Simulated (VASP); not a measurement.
# LuNiC2 (Amm2) in VASP: single point with PBE

Aim: the single point of LuNiC2 with PBE.

Everything below comes from runs of VASP 6.6.1. Logs are shortened: lines on timing, memory, paths and dates and some standing lists are left out, and cuts for length are marked.

### 1 Starting point

The structure is orthorhombic, space group Amm2 (No. 38). The conventional cell has a = 3.476 Å, b = 4.493 Å, c = 5.955 Å, α = 90.00°, β = 90.00°, γ = 90.00°. Lu (site symmetry mm2) is surrounded by 8 C at 2.59 to 2.62 Å and 6 Ni at 2.90 to 2.92 Å. Ni (site symmetry mm2) has 4 C at 1.92 to 1.98 Å as nearest neighbours. C (site symmetry m) has 1 C at 1.38 Å as nearest neighbours.

The cell is a database's computed one.

### 2 Single point, PBE

INCAR

```
SYSTEM = LuNiC2
PREC = Accurate ; ENCUT = 520
EDIFF = 1E-6 ; ISMEAR = 0
SIGMA = 0.1 ; LREAL = .FALSE.
LASPH = .TRUE. ; NELM = 100
ALGO = Fast ; ISIF = 2
LWAVE = .FALSE. ; LCHARG = .FALSE.
GGA = PE ; NBANDS = 30
```

KPOINTS

```
Automatic mesh
0
G
  12 12 12
  0 0 0
```

POSCAR

```
LuNiC2
1.0
    3.4761176154      0.0000000000      0.0000000000
    0.0000000000      2.2462577242      2.9774684947
    0.0000000000     -2.2462577242      2.9774684947
Lu Ni C
1 1 2
Direct
    0.0000000000      0.9988891577      0.9988891577
    0.5000000000      0.3880072892      0.3880072892
    0.5000000000      0.8522406757      0.5458638873
    0.5000000000      0.5458638873      0.8522406757
```

Potentials or basis: VASP PAW PBE potentials, release 64 (Lu, Ni, C).

Run with:

```bash
cat potpaw_PBE.64/Lu/POTCAR potpaw_PBE.64/Ni/POTCAR potpaw_PBE.64/C/POTCAR > POTCAR
mpirun -np 1 vasp_std > vasp.out
```

OUTCAR:

```text
SYSTEM = LuNiC2
   PREC = Accurate
   ENCUT = 520
   EDIFF = 1E-6
   ISMEAR = 0
   LREAL = .FALSE.
   LASPH = .TRUE.
   NELM = 100
   ISIF = 2
   GGA = PE

 ion  position               nearest neighbor table
   1  0.000  0.999  0.999-   3 2.59   4 2.59   3 2.59   4 2.59   4 2.62   3 2.62   4 2.62   3 2.62
                             2 2.90   2 2.90   2 2.92   2 2.92   2 2.92   2 2.92
   2  0.500  0.388  0.388-   4 1.92   3 1.92   3 1.98   4 1.98   1 2.90   1 2.90   1 2.92   1 2.92
                             1 2.92   1 2.92
   3  0.500  0.852  0.546-   4 1.38   2 1.92   2 1.98   1 2.59   1 2.59   1 2.62   1 2.62
   4  0.500  0.546  0.852-   3 1.38   2 1.92   2 1.98   1 2.59   1 2.59   1 2.62   1 2.62

  LATTYP: Found a base centered orthorhombic cell.
 ALAT       =     4.4925154484
 B/A-ratio  =     1.3255239871
 C/A-ratio  =     0.7737575208

  Lattice vectors:

 A1 = (   0.0000000000,   2.2462577242,  -2.9774684947)
 A2 = (   0.0000000000,   2.2462577242,   2.9774684947)
 A3 = (   3.4761176154,   0.0000000000,   0.0000000000)

Analysis of symmetry for initial positions (statically):
=====================================================================
 Subroutine PRICEL returns:
 Original cell was already a primitive cell.

 Routine SETGRP: Setting up the symmetry group for a
 base centered orthorhombic supercell.

 Subroutine GETGRP returns: Found  4 space group operations
 (whereof  4 operations were pure point group operations)
 out of a pool of  8 trial point group operations.

The static configuration has the point symmetry C_2v.

Analysis of symmetry for dynamics (positions and initial velocities):
=====================================================================
 Subroutine PRICEL returns:
 Original cell was already a primitive cell.

 Routine SETGRP: Setting up the symmetry group for a
 base centered orthorhombic supercell.

 Subroutine GETGRP returns: Found  4 space group operations
 (whereof  4 operations were pure point group operations)
 out of a pool of  8 trial point group operations.

The dynamic configuration has the point symmetry C_2v.

 Subroutine INISYM returns: Found  4 space group operations
 (whereof  4 operations are pure point group operations),
 and found     1 'primitive' translations

----------------------------------------------------------------------------------------

                                     Primitive cell

  volume of cell :      46.4977

  direct lattice vectors                    reciprocal lattice vectors
     3.476117615  0.000000000  0.000000000     0.287677263  0.000000000  0.000000000
[... 94 lines left out ...]
   IBRION =     -1    ionic relax: 0-MD 1-quasi-New 2-CG
   NFREE  =      0    steps in history (QN), initial steepest desc. (CG)
   ISIF   =      2    stress and relaxation
   ISYM   =      2    0-nonsym 1-usesym 2-fastsym
   POTIM  = 0.5000    time-step for ionic-motion
   TEBEG  =    0.0;   TEEND  =   0.0 temperature during run
   PSTRESS=    0.0 pullay stress
   NELECT =      43.0000    total number of electrons
   NUPDOWN=      -1.0000    fix difference up-down
   EMIN   =  10.00;   EMAX   =-10.00  energy-range for DOS
   EFERMI =   0.00;   METHOD = LEGACY
   ISMEAR =     0;   SIGMA  =   0.10  broadening in eV -4-tet -1-fermi 0-gaus
   EFERMI_NEDOS =   21; number of points for ismear=-14 and -15
   IALGO  =     68    algorithm
   IMIX   =      4    mixing-type and parameters
     AMIX     =   0.40;   BMIX     =  1.00
     AMIX_MAG =   1.60;   BMIX_MAG =  1.00
  volume/ion in A,a.u.               =      11.62        78.45
  Fermi-wavevector in a.u.,A,eV,Ry     =   1.594975  3.014066 34.612481  2.543946
  Thomas-Fermi vector in A             =   2.692966
   LORBIT       =      0    0 simple, 1 ext, 2 COOP (PROOUT), +10 PAW based schemes
   GGA     = PE    functional components
   LHFCALC =     F    Hartree Fock is set to
   AEXX    =    0.0000 exact exchange contribution
   IVDW    =     0    specifies the selected vdW correction
   LEPSILON=     F    determine dielectric tensor
   LRPA    =     F    only Hartree local field effects (RPA)
 non-spin polarized calculation
 RMM-DIIS sequential band-by-band and
 Gauss-broadening in eV      SIGMA  =   0.10
  energy-cutoff  :      520.00
  volume of cell :       46.50
 maximum number of plane-waves:      1271
 NGX is ok and might be reduce to    28
   NGX = 13   NGY = 13   NGZ = 13

 number of electron      42.9999998 magnetization

 Free energy of the ion-electron system (eV)
  ---------------------------------------------------
  ext. energy  EPLUGINS =         0.00000000
  ---------------------------------------------------
  free energy    TOTEN  =       -29.64354772 eV

  energy without entropy =      -29.63864104  energy(sigma->0) =      -29.64109438

 E-fermi :   6.4961     XC(G=0): -12.3867

 val. band max:        6.4945806719   @ k =   0.2500   0.1667   0.1667
 cond. band min:       6.5002305838   @ k =   0.3333  -0.4167   0.4167
 fundamental gap:      0.0056499118
 Fermi energy:         6.4961209065

 k-point     1 :       0.0000    0.0000    0.0000
  band No.  band energies     occupation
      1     -49.8161      2.00000
      2     -20.5203      2.00000
      3     -20.4578      2.00000
      4     -20.4308      2.00000
      5      -9.7253      2.00000
      6      -2.1697      2.00000
[... 781 lines left out ...]
     29      13.1563      0.00000
     30      15.4400      0.00000

 [... further k-points ...]

------------------------ aborting loop because EDIFF is reached ----------------------------------------

  FORCE on cell =-STRESS in cart. coord.  units (eV):
  Direction    XX          YY          ZZ          XY          YZ          ZX
  --------------------------------------------------------------------------------------
  -------------------------------------------------------------------------------------
  Total        0.2097736      0.3065379      0.3164763      0.0000000      0.0000000      0.0000000
  in kB        7.2282006     10.5624242     10.9048711      0.0000000      0.0000000      0.0000000
  external PRESSURE =       9.5651653 kB  Pullay stress =       0.0000000 kB

 VOLUME and BASIS-vectors are now :
 -----------------------------------------------------------------------------
  energy-cutoff  :      520.00
  volume of cell :       46.50
      direct lattice vectors                 reciprocal lattice vectors
     3.476117615  0.000000000  0.000000000     0.287677263  0.000000000  0.000000000
     0.000000000  2.246257724  2.977468495     0.000000000  0.222592445  0.167927889
     0.000000000 -2.246257724  2.977468495     0.000000000 -0.222592445  0.167927889

 POSITION                                       TOTAL-FORCE (eV/Angst)
 -----------------------------------------------------------------------------------
      0.00000      0.00000      5.94832         0.000000      0.000000      0.017772
      1.73806      0.00000      2.31056         0.000000      0.000000     -0.034072
      1.73806      0.68820      4.16281         0.000000      0.027648      0.008150
      1.73806     -0.68820      4.16281         0.000000     -0.027648      0.008150
 -----------------------------------------------------------------------------------
    total drift:                               -0.000000     -0.000000      0.001405

  FREE ENERGIE OF THE ION-ELECTRON SYSTEM (eV)
  ---------------------------------------------------
  free  energy   TOTEN  =       -29.6435477203 eV

  energy  without entropy=      -29.6386410368  energy(sigma->0) =      -29.64109438
```

OSZICAR:

```text
N       E                     dE             d eps       ncg     rms          rms(c)
DAV:   1     0.260316508253E+03    0.26032E+03   -0.17608E+04 24544   0.445E+03
DAV:   2    -0.135656843713E+01   -0.26167E+03   -0.24694E+03 19964   0.553E+02
DAV:   3    -0.335607449081E+02   -0.32204E+02   -0.31184E+02 20418   0.134E+02
[... 19 lines left out ...]
RMM:  23    -0.296435390332E+02   -0.22717E-06   -0.52265E-05 27106   0.339E-02    0.238E-02
RMM:  24    -0.296435431494E+02   -0.41162E-05   -0.38812E-05 25291   0.207E-02    0.195E-02
RMM:  25    -0.296435453385E+02   -0.21892E-05   -0.19946E-05 19533   0.123E-02    0.193E-02
RMM:  26    -0.296435468834E+02   -0.15449E-05   -0.15353E-05 17643   0.828E-03    0.194E-02
RMM:  27    -0.296435477203E+02   -0.83689E-06   -0.97087E-06 17443   0.720E-03
   1 F= -.29643548E+02 E0= -.29641094E+02  d E =-.490668E-02
```

stdout:

```text
POSCAR found type information on POSCAR LuNiC
 POSCAR found :  3 types and       4 ions
 scaLAPACK will be used
 LDA part: xc-table for (Slater+PW92), standard interpolation
 POSCAR, INCAR and KPOINTS ok, starting setup
 FFT: planning ... GRIDC
 FFT: planning ... GRID_SOFT
 FFT: planning ... GRID
 WAVECAR not read
 entering main loop
WARNING in EDDRMM: call to ZHEGV failed, returncode =   8  4     13
WARNING in EDDRMM: call to ZHEGV failed, returncode =   8  4     22
WARNING in EDDRMM: call to ZHEGV failed, returncode =   6  3     17
WARNING in EDDRMM: call to ZHEGV failed, returncode =   6  3     20
WARNING in EDDRMM: call to ZHEGV failed, returncode =   8  4     24
WARNING in EDDRMM: call to ZHEGV failed, returncode =   6  3     22
WARNING in EDDRMM: call to ZHEGV failed, returncode =   6  3     24
WARNING in EDDRMM: call to ZHEGV failed, returncode =   6  3      6
WARNING in EDDRMM: call to ZHEGV failed, returncode =   6  3     22
WARNING in EDDRMM: call to ZHEGV failed, returncode =   8  4     10
WARNING in EDDRMM: call to ZHEGV failed, returncode =   6  3     19
WARNING in EDDRMM: call to ZHEGV failed, returncode =   8  4     23
WARNING in EDDRMM: call to ZHEGV failed, returncode =   6  3     13
WARNING in EDDRMM: call to ZHEGV failed, returncode =   6  3      7
WARNING in EDDRMM: call to ZHEGV failed, returncode =   6  3     13
```

Run time: 5.8 min. Hardware: 1 thread of Intel Xeon 6975P-C (Granite Rapids), shared host; peak memory 0.52 GiB.

What came out:

| Property | Result |
| --- | --- |
| Free energy | -29.6435 eV |
| Pressure | 1.0 GPa |
| Largest force | 0.034 eV/Å |
| Band gap on the k mesh | none (metal or under the smearing width) |

Forces in eV/Å, atoms in the order of the input:
```
Lu   0.000  0.000  0.018
Ni   0.000  0.000 -0.034
C    0.000  0.028  0.008
C    0.000 -0.028  0.008
```
